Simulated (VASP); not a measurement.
# Ca3Mg (Fm-3m) in VASP: further runs, part 2 of 2

VASP 6.6.1. The steps go on from the part before.

## (4) Single point, PBEsol

This run uses another cell than the first one, of 36.35 Å³/atom, 1.063 times its volume.

Contents of INCAR:

```
SYSTEM = Ca3Mg
ALGO = Normal
EDIFF = 1E-6
ENCUT = 520
GGA = PS
ISIF = 2
ISMEAR = -1
LASPH = .True.
LCHARG = .False.
LREAL = .False.
LWAVE = .False.
NBANDS = 24
NELM = 80
PREC = Accurate
SIGMA = 0.1
```

Contents of KPOINTS:

```
k-points
0
Gamma
  5 5 5
  0 0 0
```

Contents of POSCAR:

```
Ca3Mg
1.0
    0.0000000000      4.1737454504      4.1737454504
    4.1737454504      0.0000000000      4.1737454504
    4.1737454504      4.1737454504      0.0000000000
Ca Mg
3 1
Direct
    0.5000000000      0.5000000000      0.5000000000
    0.2500000000      0.2500000000      0.2500000000
    0.7500000000      0.7500000000      0.7500000000
    0.0000000000      0.0000000000      0.0000000000
```

Potentials or basis: VASP PAW PBE potentials, release 64 (Ca_sv, Mg).

Started as:

```sh
$ cat potpaw_PBE.64/Ca_sv/POTCAR potpaw_PBE.64/Mg/POTCAR > POTCAR
$ mpirun -np 1 vasp_std > vasp.out
```

OUTCAR:

```text
SYSTEM = Ca3Mg
   EDIFF = 1E-6
   ENCUT = 520
   GGA = PS
   ISIF = 2
   ISMEAR = -1
   LASPH = .True.
   LREAL = .False.
   NELM = 80
   PREC = Accurate

 ion  position               nearest neighbor table
   1  0.500  0.500  0.500-
   2  0.250  0.250  0.250-
   3  0.750  0.750  0.750-
   4  0.000  0.000  0.000-

  LATTYP: Found a face centered cubic cell.
 ALAT       =     8.3474909008

  Lattice vectors:

 A1 = (   0.0000000000,   4.1737454504,   4.1737454504)
 A2 = (   4.1737454504,   0.0000000000,   4.1737454504)
 A3 = (   4.1737454504,   4.1737454504,   0.0000000000)

Analysis of symmetry for initial positions (statically):
=====================================================================
 Subroutine PRICEL returns:
 Original cell was already a primitive cell.

 Routine SETGRP: Setting up the symmetry group for a
 face centered cubic supercell.

 Subroutine GETGRP returns: Found 48 space group operations
[... 9 lines left out ...]

 Routine SETGRP: Setting up the symmetry group for a
 face centered cubic supercell.

 Subroutine GETGRP returns: Found 48 space group operations
[... 11 lines left out ...]
                                     Primitive cell

  volume of cell :     145.4146

  direct lattice vectors                    reciprocal lattice vectors
     0.000000000  4.173745450  4.173745450    -0.119796477  0.119796477  0.119796477
     4.173745450  0.000000000  4.173745450     0.119796477 -0.119796477  0.119796477
     4.173745450  4.173745450  0.000000000     0.119796477  0.119796477 -0.119796477

  length of vectors
     5.902567422  5.902567422  5.902567422     0.207493584  0.207493584  0.207493584

  position of ions in fractional coordinates (direct lattice)
     0.500000000  0.500000000  0.500000000
     0.250000000  0.250000000  0.250000000
     0.750000000  0.750000000  0.750000000
     0.000000000  0.000000000  0.000000000

  ion indices of the primitive-cell ions
   primitive index   ion index
                 1           1
                 2           2
                 3           3
                 4           4

----------------------------------------------------------------------------------------

 KPOINTS: k-points

Automatic generation of k-mesh.
 Grid dimensions read from file:
 generate k-points for:    5    5    5

 Generating k-lattice:

  Cartesian coordinates                     Fractional coordinates (reciprocal lattice)
    -0.023959295  0.023959295  0.023959295     0.200000000  0.000000000  0.000000000
     0.023959295 -0.023959295  0.023959295     0.000000000  0.200000000  0.000000000
     0.023959295  0.023959295 -0.023959295     0.000000000  0.000000000  0.200000000

  Length of vectors
     0.041498717  0.041498717  0.041498717

  Shift w.r.t. Gamma in fractional coordinates (k-lattice)
     0.000000000  0.000000000  0.000000000

 Subroutine IBZKPT returns following result:
 ===========================================

 Found     10 irreducible k-points:

 Following reciprocal coordinates:
            Coordinates               Weight
  0.000000  0.000000  0.000000      1.000000
  0.200000  0.000000  0.000000      8.000000
  0.400000  0.000000  0.000000      8.000000
  0.200000  0.200000  0.000000      6.000000
  0.400000  0.200000  0.000000     24.000000
 -0.400000  0.200000  0.000000     24.000000
 -0.200000  0.200000  0.000000     12.000000
  0.400000  0.400000  0.000000      6.000000
 -0.400000  0.400000  0.000000     12.000000
 -0.400000  0.400000  0.200000     24.000000
   k-points           NKPTS =     10   k-points in BZ     NKDIM =     10   number of bands    NBANDS=     24
   number of dos      NEDOS =    301   number of ions     NIONS =      4
   total plane-waves  NPLWV = 110592
   dimension x,y,z NGX =    48 NGY =   48 NGZ =   48
   dimension x,y,z NGXF=    96 NGYF=   96 NGZF=   96
   ions per type =               3   1
   NGX,Y,Z   is equivalent  to a cutoff of  13.52, 13.52, 13.52 a.u.
   NGXF,Y,Z  is equivalent  to a cutoff of  27.04, 27.04, 27.04 a.u.
 SYSTEM =  Ca3Mg
   PREC   = accura    normal or accurate (medium, high low for compatibility)
   ISTART =      0    job   : 0-new  1-cont  2-samecut
   ICHARG =      2    charge: 1-file 2-atom 10-const
   ISPIN  =      1    spin polarized calculation?
   LNONCOLLINEAR =      F non collinear calculations
   LSORBIT =      F    spin-orbit coupling
   LASPH  =      T    aspherical Exc in radial PAW
   ENCUT  =  520.0 eV  38.22 Ry    6.18 a.u.  10.97 10.97 10.97*2*pi/ulx,y,z
   NELM   =     80;   NELMIN=  2; NELMDL= -5     # of ELM steps
   EDIFF  = 0.1E-05   stopping-criterion for ELM
   LREAL  =      F    real-space projection
   EDIFFG = 0.1E-04   stopping-criterion for IOM
   NSW    =      0    number of steps for IOM
   IBRION =     -1    ionic relax: 0-MD 1-quasi-New 2-CG
   NFREE  =      0    steps in history (QN), initial steepest desc. (CG)
   ISIF   =      2    stress and relaxation
   ISYM   =      2    0-nonsym 1-usesym 2-fastsym
   POTIM  = 0.5000    time-step for ionic-motion
   TEBEG  =    0.0;   TEEND  =   0.0 temperature during run
   PSTRESS=    0.0 pullay stress
   NELECT =      32.0000    total number of electrons
   NUPDOWN=      -1.0000    fix difference up-down
   EMIN   =  10.00;   EMAX   =-10.00  energy-range for DOS
   EFERMI =   0.00;   METHOD = LEGACY
   ISMEAR =    -1;   SIGMA  =   0.10  broadening in eV -4-tet -1-fermi 0-gaus
   EFERMI_NEDOS =   21; number of points for ismear=-14 and -15
   IALGO  =     38    algorithm
   IMIX   =      4    mixing-type and parameters
     AMIX     =   0.40;   BMIX     =  1.00
     AMIX_MAG =   1.60;   BMIX_MAG =  1.00
  volume/ion in A,a.u.               =      36.35       245.33
  Fermi-wavevector in a.u.,A,eV,Ry     =   0.988376  1.867760 13.291357  0.976887
  Thomas-Fermi vector in A             =   2.119898
   LORBIT       =      0    0 simple, 1 ext, 2 COOP (PROOUT), +10 PAW based schemes
   GGA     = PS    functional components
   LHFCALC =     F    Hartree Fock is set to
   AEXX    =    0.0000 exact exchange contribution
   IVDW    =     0    specifies the selected vdW correction
   LEPSILON=     F    determine dielectric tensor
   LRPA    =     F    only Hartree local field effects (RPA)
 non-spin polarized calculation
  energy-cutoff  :      520.00
  volume of cell :      145.41
 maximum number of plane-waves:      3940
 NGX is ok and might be reduce to    48
   NGX = 21   NGY = 21   NGZ = 21

 number of electron      32.0000004 magnetization

 Free energy of the ion-electron system (eV)
  ---------------------------------------------------
  ext. energy  EPLUGINS =         0.00000000
  ---------------------------------------------------
  free energy    TOTEN  =        -8.15404260 eV

  energy without entropy =       -7.95953616  energy(sigma->0) =       -8.05678938

 E-fermi :   1.9999     XC(G=0):  -8.0279

 val. band max:        1.9685112620   @ k =   0.4000   0.2000   0.0000
 cond. band min:       2.0041598794   @ k =   0.2000   0.2000   0.0000
 fundamental gap:      0.0356486174
 Fermi energy:         1.9998923765

 k-point     1 :       0.0000    0.0000    0.0000
  band No.  band energies     occupation
      1     -39.7505      2.00000
      2     -39.6009      2.00000
      3     -39.5974      2.00000
      4     -20.8511      2.00000
      5     -20.8511      2.00000
      6     -20.8511      2.00000
[... 16 lines left out ...]
     23       5.2939      0.00000
     24       5.2939      0.00000

 k-point     2 :       0.2000    0.0000    0.0000
  band No.  band energies     occupation
      1     -39.7499      2.00000
      2     -39.6009      2.00000
      3     -39.5979      2.00000
      4     -20.8545      2.00000
      5     -20.8545      2.00000
      6     -20.8522      2.00000
[... 16 lines left out ...]
     23       4.9832      0.00000
     24       4.9832      0.00000
[... 187 lines left out ...]
     23       4.1623      0.00000
     24       4.9146      0.00000

 k-point    10 :      -0.4000    0.4000    0.2000
  band No.  band energies     occupation
      1     -39.7484      2.00000
      2     -39.6006      2.00000
      3     -39.5998      2.00000
      4     -20.8706      2.00000
      5     -20.8589      2.00000
      6     -20.8485      2.00000
[... 16 lines left out ...]
     23       4.2566      0.00000
     24       4.8692      0.00000

------------------------ aborting loop because EDIFF is reached ----------------------------------------

  FORCE on cell =-STRESS in cart. coord.  units (eV):
  Direction    XX          YY          ZZ          XY          YZ          ZX
  --------------------------------------------------------------------------------------
  -------------------------------------------------------------------------------------
  Total       -0.7678193     -0.7678193     -0.7678193      0.0000000      0.0000000      0.0000000
  in kB       -8.4598314     -8.4598314     -8.4598314      0.0000000      0.0000000      0.0000000
  external PRESSURE =      -8.4598314 kB  Pullay stress =       0.0000000 kB

 VOLUME and BASIS-vectors are now :
 -----------------------------------------------------------------------------
  energy-cutoff  :      520.00
  volume of cell :      145.41
      direct lattice vectors                 reciprocal lattice vectors
     0.000000000  4.173745450  4.173745450    -0.119796477  0.119796477  0.119796477
     4.173745450  0.000000000  4.173745450     0.119796477 -0.119796477  0.119796477
     4.173745450  4.173745450  0.000000000     0.119796477  0.119796477 -0.119796477

 POSITION                                       TOTAL-FORCE (eV/Angst)
 -----------------------------------------------------------------------------------
      4.17375      4.17375      4.17375         0.000000     -0.000000      0.000000
      2.08687      2.08687      2.08687        -0.000000     -0.000000      0.000000
      6.26062      6.26062      6.26062         0.000000      0.000000     -0.000000
      0.00000      0.00000      0.00000         0.000000     -0.000000      0.000000
 -----------------------------------------------------------------------------------
    total drift:                               -0.000000     -0.000000     -0.000000

  FREE ENERGIE OF THE ION-ELECTRON SYSTEM (eV)
  ---------------------------------------------------
  free  energy   TOTEN  =        -8.1540426019 eV

  energy  without entropy=       -7.9595361627  energy(sigma->0) =       -8.05678938
```

OSZICAR:

```text
N       E                     dE             d eps       ncg     rms          rms(c)
DAV:   1     0.272271957846E+03    0.27227E+03   -0.15108E+04   488   0.118E+03
DAV:   2     0.943065294795E+01   -0.26284E+03   -0.25727E+03   520   0.348E+02
DAV:   3    -0.664083711048E+01   -0.16071E+02   -0.15546E+02   912   0.612E+01
DAV:   4    -0.816565380060E+01   -0.15248E+01   -0.15050E+01   736   0.170E+01
DAV:   5    -0.822219041323E+01   -0.56537E-01   -0.56500E-01   776   0.343E+00    0.421E+00
DAV:   6    -0.816924183693E+01    0.52949E-01   -0.12241E-01   680   0.204E+00    0.252E+00
DAV:   7    -0.815632957311E+01    0.12912E-01   -0.76344E-02   648   0.209E+00    0.310E-01
DAV:   8    -0.815388854580E+01    0.24410E-02   -0.11277E-02   720   0.606E-01    0.108E-01
DAV:   9    -0.815402119032E+01   -0.13264E-03   -0.10401E-03   776   0.133E-01    0.935E-02
DAV:  10    -0.815404928216E+01   -0.28092E-04   -0.14460E-04   640   0.100E-01    0.321E-02
DAV:  11    -0.815406542956E+01   -0.16147E-04   -0.11141E-04   792   0.906E-02    0.490E-02
DAV:  12    -0.815404792882E+01    0.17501E-04   -0.34534E-05   616   0.591E-02    0.215E-02
DAV:  13    -0.815404444327E+01    0.34855E-05   -0.92373E-06   816   0.183E-02    0.907E-03
DAV:  14    -0.815404328827E+01    0.11550E-05   -0.72468E-07   416   0.650E-03    0.433E-03
DAV:  15    -0.815404260189E+01    0.68638E-06   -0.11816E-06   512   0.694E-03
   1 F= -.81540426E+01 E0= -.80567894E+01  d E =-.194506E+00
```

stdout:

```text
POSCAR found type information on POSCAR CaMg
 POSCAR found :  2 types and       4 ions
 scaLAPACK will be used
 -----------------------------------------------------------------------------
|                                                                             |
|                                                                             |
|     You enforced a specific xc type in the INCAR file but a different       |
|     I HOPE YOU KNOW WHAT YOU ARE DOING!                                     |
|                                                                             |
 -----------------------------------------------------------------------------

 LDA part: xc-table for (Slater+PW92), standard interpolation
 POSCAR, INCAR and KPOINTS ok, starting setup
 FFT: planning ... GRIDC
 FFT: planning ... GRID_SOFT
 FFT: planning ... GRID
 WAVECAR not read
 entering main loop
```

Run time: 54 s. Hardware: 1 thread of AMD EPYC 7R13 (Zen 3), shared host; peak memory 0.29 GiB.

Results:

```yaml
Free_energy: -8.1540 eV
Pressure: -0.8 GPa
Band_gap_on_the_k_mesh: zero (band 16 reaches 2.10 eV, above the bottom of band 17 at 1.90 eV)
```

Levels at points of the mesh, in eV from the Fermi level:
```csv
k point,band 12,band 13,band 14,band 15,band 16,band 17,band 18,band 19,band 20,band 21
"(0.00, 0.00, 0.00)",-22.64,-4.53,0.10,0.10,0.10,0.42,0.42,0.96,0.96,0.96
```

Caveat: the PAW data sets were made with another functional, which shifts forces and pressure a little.

## (5) Single point, PBEsol

This run uses another cell than the first one, of 37.43 Å³/atom, 1.095 times its volume.

Contents of INCAR:

```
PREC = Accurate
ENCUT = 520
EDIFF = 1E-7
ISMEAR = -1
SIGMA = 0.1
LREAL = False
LASPH = True
NELM = 80
ALGO = Normal
ISIF = 2
LWAVE = False
LCHARG = True
GGA = PS
LELF = True
LVHAR = True
NBANDS = 24
```

Contents of KPOINTS:

```
Automatic mesh
0
Gamma
  5 5 5
```

Contents of POSCAR:

```
Ca3Mg
1.0
    0.0000000000      4.2146671329      4.2146671329
    4.2146671329      0.0000000000      4.2146671329
    4.2146671329      4.2146671329      0.0000000000
Ca Mg
3 1
Direct
    0.5000000000      0.5000000000      0.5000000000
    0.2500000000      0.2500000000      0.2500000000
    0.7500000000      0.7500000000      0.7500000000
    0.0000000000      0.0000000000      0.0000000000
```

Started as:

```sh
$ cat potpaw_PBE.64/Ca_sv/POTCAR potpaw_PBE.64/Mg/POTCAR > POTCAR
$ mpirun -np 1 vasp_std > vasp.out
```

It took 65 s on 1 thread of AMD EPYC 7R13 (Zen 3), shared host; peak memory 0.28 GiB.

It converged, with:

```
Free energy            : -8.1252 eV
Pressure               : -1.3 GPa
Band gap on the k mesh : zero (band 16 reaches 2.00 eV, above the bottom of band 17 at 1.77 eV)
```

Levels at points of the mesh, in eV from the Fermi level:
| k point | band 14 | band 15 | band 16 | band 17 | band 18 | band 19 |
| --- | --- | --- | --- | --- | --- | --- |
| (0.00, 0.00, 0.00) | 0.11 | 0.11 | 0.11 | 0.45 | 0.45 | 0.94 |

Caveat: the PAW data sets were made with another functional, which shifts forces and pressure a little.

## (6) Single point, PBEsol

This run uses another cell than the first one, of 38.51 Å³/atom, 1.126 times its volume.

Contents of INCAR:

```
SYSTEM = Ca3Mg
  ALGO = Normal
  EDIFF = 1E-7
  ENCUT = 520
  GGA = PS
  ISIF = 2
  ISMEAR = -1
  LASPH = .TRUE.
  LCHARG = .FALSE.
  LREAL = .FALSE.
  LWAVE = .FALSE.
  NBANDS = 24
  NELM = 80
  PREC = Accurate
  SIGMA = 0.1
```

Contents of KPOINTS:

```
k-points
0
G
  5 5 5
  0 0 0
```

Contents of POSCAR:

```
Ca3Mg
1.0
    0.0000000000      4.2548092359      4.2548092359
    4.2548092359      0.0000000000      4.2548092359
    4.2548092359      4.2548092359      0.0000000000
Ca Mg
3 1
Direct
    0.5000000000      0.5000000000      0.5000000000
    0.2500000000      0.2500000000      0.2500000000
    0.7500000000      0.7500000000      0.7500000000
    0.0000000000      0.0000000000      0.0000000000
```

Potentials or basis: VASP PAW PBE potentials, release 64 (Ca_sv, Mg).

Started as:

```sh
$ cat potpaw_PBE.64/Ca_sv/POTCAR potpaw_PBE.64/Mg/POTCAR > POTCAR
$ mpirun -np 1 vasp_std > vasp.out
```

It took 52 s on 1 thread of AMD EPYC 7R13 (Zen 3), shared host; peak memory 0.29 GiB.

The run converged. Its results:

| Item | Value |
| --- | --- |
| Free energy | -8.0839 eV |
| Pressure | -1.8 GPa |
| Band gap on the k mesh | zero (band 16 reaches 1.90 eV, above the bottom of band 17 at 1.65 eV) |

Levels at points of the mesh, in eV from the Fermi level:
```csv
k point,band 13,band 14,band 15,band 16,band 17,band 18,band 19,band 20
"(0.00, 0.00, 0.00)",-4.41,0.12,0.12,0.12,0.47,0.47,0.92,0.92
```

Caveat: the PAW data sets were made with another functional, which shifts forces and pressure a little.

## (7) Summary

| cell | gap on the mesh (eV) | pressure (GPa) |
| --- | --- | --- |
| a = 5.783 Å, angles 60.0°, 4 atoms | none | 0.4 |
| a = 5.844 Å, angles 60.0°, 4 atoms | none | -0.3 |
| a = 5.903 Å, angles 60.0°, 4 atoms | none | -0.8 |
| a = 5.960 Å, angles 60.0°, 4 atoms | none | -1.3 |
| a = 6.017 Å, angles 60.0°, 4 atoms | none | -1.8 |

Alike in all rows: task single point; level PBEsol; potentials or basis VASP PAW PBE potentials, release 64 (Ca_sv, Mg); no spin polarisation; k mesh 5 × 5 × 5; cutoff (eV) 520; smearing fermi-dirac 0.1 eV.

Caveats: the PAW data sets were made with another functional, which shifts forces and pressure a little.

Absolute energies hang on the potentials; compare differences alone.
